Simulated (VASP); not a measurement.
# YZn2 (Fd-3m) in VASP: single point with PBEsol

Aim: the single point of YZn2 with PBEsol.

Everything below comes from runs of VASP 6.6.1. Logs are shortened: lines on timing, memory, paths and dates and some standing lists are left out, and cuts for length are marked.

## (1) The cell of the first run

The structure is cubic, space group Fd-3m (No. 227). The conventional cell has a = 7.674 Å, b = 7.674 Å, c = 7.674 Å, α = 90.00°, β = 90.00°, γ = 90.00°. Within 4.2 Å of Y (site symmetry -43m) lie 12 Zn at 3.18 Å and 4 Y at 3.32 Å. Within 3.6 Å of Zn (site symmetry -3m) lie 6 Zn at 2.71 Å and 6 Y at 3.18 Å.

## (2) Single point, PBEsol

INCAR reads:

```
SYSTEM = YZn2
PREC     = Accurate       ! precision mode
ENCUT    = 520            ! plane-wave cutoff, eV
EDIFF    = 1E-6           ! SCF threshold, eV
ISMEAR   = -1             ! smearing method
SIGMA    = 0.1            ! smearing width, eV
LREAL    = .False.        ! projectors in reciprocal space
LASPH    = .True.         ! aspherical terms in the spheres
NELM     = 60             ! most SCF steps
ALGO     = Normal         ! electronic algorithm
ISIF     = 2              ! what is computed and relaxed
LWAVE    = .False.        ! write WAVECAR
LCHARG   = .False.        ! write CHGCAR
GGA      = PS             ! functional
NBANDS   = 44             ! bands
```

KPOINTS reads:

```
regular mesh
0
Gamma
  5 5 5
  0 0 0
```

POSCAR reads:

```
YZn2
1.0
    5.4262080000      0.0000000000      0.0000000000
    2.7131040000      4.6992339742      0.0000000000
    2.7131040000      1.5664113247      4.4304802794
Y Zn
2 4
Direct
    0.0000000000      0.0000000000      0.0000000000
    0.2500000000      0.2500000000      0.2500000000
    0.1250000000      0.6250000000      0.6250000000
    0.6250000000      0.1250000000      0.6250000000
    0.6250000000      0.6250000000      0.1250000000
    0.6250000000      0.6250000000      0.6250000000
```

Potentials or basis: VASP PAW PBE potentials, release 64 (Y_sv, Zn).

Started as:

```console
$ cat potpaw_PBE.64/Y_sv/POTCAR potpaw_PBE.64/Zn/POTCAR > POTCAR
$ mpirun -np 1 vasp_std > vasp.out
```

OUTCAR:

```text
SYSTEM = YZn2
   PREC = Accurate
   ENCUT = 520
   EDIFF = 1E-6
   ISMEAR = -1
   LREAL = .False.
   LASPH = .True.
   NELM = 60
   ISIF = 2
   GGA = PS

 ion  position               nearest neighbor table
   1  0.000  0.000  0.000-   6 3.18   3 3.18   5 3.18   4 3.18   5 3.18   5 3.18   4 3.18   4 3.18
                             3 3.18   6 3.18   3 3.18   6 3.18   2 3.32   2 3.32   2 3.32   2 3.32
   2  0.250  0.250  0.250-   3 3.18   6 3.18   5 3.18   4 3.18   5 3.18   5 3.18   4 3.18   4 3.18
                             3 3.18   6 3.18   3 3.18   6 3.18   1 3.32   1 3.32   1 3.32   1 3.32
   3  0.125  0.625  0.625-   4 2.71   4 2.71   5 2.71   5 2.71   6 2.71   6 2.71   1 3.18   2 3.18
                             2 3.18   1 3.18   2 3.18   1 3.18
   4  0.625  0.125  0.625-   6 2.71   3 2.71   6 2.71   3 2.71   5 2.71   5 2.71   1 3.18   2 3.18
                             1 3.18   2 3.18   1 3.18   2 3.18
   5  0.625  0.625  0.125-   6 2.71   3 2.71   6 2.71   3 2.71   4 2.71   4 2.71   2 3.18   1 3.18
                             1 3.18   2 3.18   1 3.18   2 3.18
   6  0.625  0.625  0.625-   4 2.71   4 2.71   5 2.71   5 2.71   3 2.71   3 2.71   1 3.18   2 3.18
                             1 3.18   2 3.18   1 3.18   2 3.18

  LATTYP: Found a face centered cubic cell.
 ALAT       =     7.6738169458

  Lattice vectors:

 A1 = (   5.4262080000,   0.0000000000,   0.0000000000)
 A2 = (   2.7131040000,   4.6992339742,   0.0000000000)
 A3 = (   2.7131040000,   1.5664113247,   4.4304802794)

Analysis of symmetry for initial positions (statically):
=====================================================================
 Subroutine PRICEL returns:
 Original cell was already a primitive cell.

 Routine SETGRP: Setting up the symmetry group for a
 face centered cubic supercell.

 Subroutine GETGRP returns: Found 48 space group operations
 (whereof 24 operations were pure point group operations)
 out of a pool of 48 trial point group operations.

The static configuration has the point symmetry T_d .
 The point group associated with its full space group is O_h .

Analysis of symmetry for dynamics (positions and initial velocities):
=====================================================================
 Subroutine PRICEL returns:
 Original cell was already a primitive cell.

 Routine SETGRP: Setting up the symmetry group for a
 face centered cubic supercell.

 Subroutine GETGRP returns: Found 48 space group operations
 (whereof 24 operations were pure point group operations)
 out of a pool of 48 trial point group operations.

The dynamic configuration has the point symmetry T_d .
 The point group associated with its full space group is O_h .

 Subroutine INISYM returns: Found 48 space group operations
 (whereof 24 operations are pure point group operations),
 and found     1 'primitive' translations

----------------------------------------------------------------------------------------

                                     Primitive cell

  volume of cell :     112.9729

  direct lattice vectors                    reciprocal lattice vectors
     5.426208000  0.000000000  0.000000000     0.184290761 -0.106400320 -0.075236388
     2.713104000  4.699233974  0.000000000     0.000000000  0.212800641 -0.075236388
     2.713104000  1.566411325  4.430480279     0.000000000  0.000000000  0.225709164

  length of vectors
     5.426208000  5.426208000  5.426208000     0.225709164  0.225709164  0.225709164

  position of ions in fractional coordinates (direct lattice)
     0.000000000  0.000000000  0.000000000
     0.250000000  0.250000000  0.250000000
     0.125000000  0.625000000  0.625000000
     0.625000000  0.125000000  0.625000000
     0.625000000  0.625000000  0.125000000
     0.625000000  0.625000000  0.625000000

  ion indices of the primitive-cell ions
   primitive index   ion index
                 1           1
                 2           2
                 3           3
                 4           4
                 5           5
                 6           6

----------------------------------------------------------------------------------------

 KPOINTS: regular mesh

Automatic generation of k-mesh.
 Grid dimensions read from file:
 generate k-points for:    5    5    5

 Generating k-lattice:

  Cartesian coordinates                     Fractional coordinates (reciprocal lattice)
     0.036858152 -0.021280064 -0.015047278     0.200000000  0.000000000 -0.000000000
     0.000000000  0.042560128 -0.015047278     0.000000000  0.200000000 -0.000000000
     0.000000000  0.000000000  0.045141833     0.000000000  0.000000000  0.200000000

  Length of vectors
     0.045141833  0.045141833  0.045141833

  Shift w.r.t. Gamma in fractional coordinates (k-lattice)
     0.000000000  0.000000000  0.000000000

 Subroutine IBZKPT returns following result:
 ===========================================

 Found     10 irreducible k-points:

 Following reciprocal coordinates:
            Coordinates               Weight
  0.000000  0.000000  0.000000      1.000000
  0.200000 -0.000000  0.000000      8.000000
  0.400000  0.000000  0.000000      8.000000
  0.200000  0.200000  0.000000      6.000000
  0.400000  0.200000  0.000000     24.000000
 -0.400000  0.200000 -0.000000     24.000000
 -0.200000  0.200000 -0.000000     12.000000
  0.400000  0.400000  0.000000      6.000000
 -0.400000  0.400000 -0.000000     12.000000
 -0.400000  0.400000  0.200000     24.000000
   k-points           NKPTS =     10   k-points in BZ     NKDIM =     10   number of bands    NBANDS=     44
   number of dos      NEDOS =    301   number of ions     NIONS =      6
   total plane-waves  NPLWV =  64000
   dimension x,y,z NGX =    40 NGY =   40 NGZ =   40
   dimension x,y,z NGXF=    80 NGYF=   80 NGZF=   80
   ions per type =               2   4
   NGX,Y,Z   is equivalent  to a cutoff of  12.26, 12.26, 12.26 a.u.
   NGXF,Y,Z  is equivalent  to a cutoff of  24.51, 24.51, 24.51 a.u.
 SYSTEM =  YZn2
   PREC   = accura    normal or accurate (medium, high low for compatibility)
   ISTART =      0    job   : 0-new  1-cont  2-samecut
   ICHARG =      2    charge: 1-file 2-atom 10-const
   ISPIN  =      1    spin polarized calculation?
   LNONCOLLINEAR =      F non collinear calculations
   LSORBIT =      F    spin-orbit coupling
   LASPH  =      T    aspherical Exc in radial PAW
   ENCUT  =  520.0 eV  38.22 Ry    6.18 a.u.  10.09 10.09 10.09*2*pi/ulx,y,z
   NELM   =     60;   NELMIN=  2; NELMDL= -5     # of ELM steps
   EDIFF  = 0.1E-05   stopping-criterion for ELM
   LREAL  =      F    real-space projection
   EDIFFG = 0.1E-04   stopping-criterion for IOM
   NSW    =      0    number of steps for IOM
   IBRION =     -1    ionic relax: 0-MD 1-quasi-New 2-CG
   NFREE  =      0    steps in history (QN), initial steepest desc. (CG)
   ISIF   =      2    stress and relaxation
   ISYM   =      2    0-nonsym 1-usesym 2-fastsym
   POTIM  = 0.5000    time-step for ionic-motion
   TEBEG  =    0.0;   TEEND  =   0.0 temperature during run
   PSTRESS=    0.0 pullay stress
   NELECT =      70.0000    total number of electrons
   NUPDOWN=      -1.0000    fix difference up-down
   EMIN   =  10.00;   EMAX   =-10.00  energy-range for DOS
   EFERMI =   0.00;   METHOD = LEGACY
   ISMEAR =    -1;   SIGMA  =   0.10  broadening in eV -4-tet -1-fermi 0-gaus
   EFERMI_NEDOS =   21; number of points for ismear=-14 and -15
   IALGO  =     38    algorithm
   IMIX   =      4    mixing-type and parameters
     AMIX     =   0.40;   BMIX     =  1.00
     AMIX_MAG =   1.60;   BMIX_MAG =  1.00
  volume/ion in A,a.u.               =      18.83       127.06
  Fermi-wavevector in a.u.,A,eV,Ry     =   1.395670  2.637434 26.502717  1.947895
  Thomas-Fermi vector in A             =   2.519099
   LORBIT       =      0    0 simple, 1 ext, 2 COOP (PROOUT), +10 PAW based schemes
   GGA     = PS    functional components
   LHFCALC =     F    Hartree Fock is set to
   AEXX    =    0.0000 exact exchange contribution
   IVDW    =     0    specifies the selected vdW correction
   LEPSILON=     F    determine dielectric tensor
   LRPA    =     F    only Hartree local field effects (RPA)
 non-spin polarized calculation
  energy-cutoff  :      520.00
  volume of cell :      112.97
 maximum number of plane-waves:      3071
   NGX = 21   NGY = 21   NGZ = 21

 number of electron      70.0000047 magnetization

 Free energy of the ion-electron system (eV)
  ---------------------------------------------------
  ext. energy  EPLUGINS =         0.00000000
  ---------------------------------------------------
  free energy    TOTEN  =       -22.21241047 eV

  energy without entropy =      -22.08802783  energy(sigma->0) =      -22.15021915

 E-fermi :   3.3300     XC(G=0): -11.1448

 val. band max:        3.3193648421   @ k =  -0.2000   0.2000  -0.0000
 cond. band min:       3.4751896817   @ k =  -0.4000   0.4000   0.2000
 fundamental gap:      0.1558248396
 Fermi energy:         3.3299903693

 k-point     1 :       0.0000    0.0000    0.0000
  band No.  band energies     occupation
      1     -39.1844      2.00000
      2     -39.0732      2.00000
      3     -19.3510      2.00000
      4     -19.3510      2.00000
      5     -19.3510      2.00000
      6     -19.0440      2.00000
[... 36 lines left out ...]
     43       7.6973      0.00000
     44       7.6973      0.00000

 k-point     2 :       0.2000   -0.0000    0.0000
  band No.  band energies     occupation
      1     -39.1767      2.00000
      2     -39.0810      2.00000
      3     -19.3647      2.00000
      4     -19.3647      2.00000
      5     -19.3528      2.00000
      6     -19.0474      2.00000
[... 36 lines left out ...]
     43       7.4369      0.00000
     44       7.5012      0.00000

 k-point     3 :       0.4000    0.0000    0.0000
  band No.  band energies     occupation
      1     -39.1604      2.00000
      2     -39.0974      2.00000
      3     -19.3847      2.00000
      4     -19.3847      2.00000
      5     -19.3602      2.00000
      6     -19.0480      2.00000
[... 318 lines left out ...]
     43       7.9927      0.00000
     44       8.2830      0.00000

 k-point    10 :      -0.4000    0.4000    0.2000
  band No.  band energies     occupation
      1     -39.1428      2.00000
      2     -39.1150      2.00000
      3     -19.4329      2.00000
      4     -19.4167      2.00000
      5     -19.2529      2.00000
      6     -19.1515      2.00000
[... 36 lines left out ...]
     43       7.9549      0.00000
     44       8.0023      0.00000

------------------------ aborting loop because EDIFF is reached ----------------------------------------

  FORCE on cell =-STRESS in cart. coord.  units (eV):
  Direction    XX          YY          ZZ          XY          YZ          ZX
  --------------------------------------------------------------------------------------
  -------------------------------------------------------------------------------------
  Total       -1.4365358     -1.4365358     -1.4365358      0.0000000      0.0000000      0.0000000
  in kB      -20.3728936    -20.3728936    -20.3728936      0.0000000      0.0000000      0.0000000
  external PRESSURE =     -20.3728936 kB  Pullay stress =       0.0000000 kB

 VOLUME and BASIS-vectors are now :
 -----------------------------------------------------------------------------
  energy-cutoff  :      520.00
  volume of cell :      112.97
      direct lattice vectors                 reciprocal lattice vectors
     5.426208000  0.000000000  0.000000000     0.184290761 -0.106400320 -0.075236388
     2.713104000  4.699233974  0.000000000     0.000000000  0.212800641 -0.075236388
     2.713104000  1.566411325  4.430480279     0.000000000  0.000000000  0.225709164

 POSITION                                       TOTAL-FORCE (eV/Angst)
 -----------------------------------------------------------------------------------
      0.00000      0.00000      0.00000         0.000000      0.000000      0.000000
      2.71310      1.56641      1.10762        -0.000000     -0.000000     -0.000000
      4.06966      3.91603      2.76905         0.000000      0.000000      0.000000
      5.42621      1.56641      2.76905         0.000000      0.000000      0.000000
      5.42621      3.13282      0.55381         0.000000      0.000000      0.000000
      6.78276      3.91603      2.76905         0.000000      0.000000      0.000000
 -----------------------------------------------------------------------------------
    total drift:                                0.000000      0.000000      0.000000

  FREE ENERGIE OF THE ION-ELECTRON SYSTEM (eV)
  ---------------------------------------------------
  free  energy   TOTEN  =       -22.2124104700 eV

  energy  without entropy=      -22.0880278343  energy(sigma->0) =      -22.15021915
```

Run time: 57 s. Hardware: 1 thread of Intel Xeon Platinum 8175M at 2.50GHz (Skylake/Cascade Lake), shared host; peak memory 0.26 GiB.

Results:

| Item | Value |
| --- | --- |
| Free energy | -22.2124 eV |
| Pressure | -2.0 GPa |
| Band gap on the k mesh | zero (band 35 reaches 3.82 eV, above the bottom of band 36 at 2.27 eV) |

Levels at points of the mesh, in eV from the Fermi level:
```tsv
k point	band 32	band 33	band 34	band 35	band 36	band 37	band 38	band 39
(0.00, 0.00, 0.00)	-1.47	-1.33	-1.33	-1.33	-1.06	-1.06	-1.06	3.04
```

Caveat: the PAW data sets were made with another functional, which shifts forces and pressure a little.
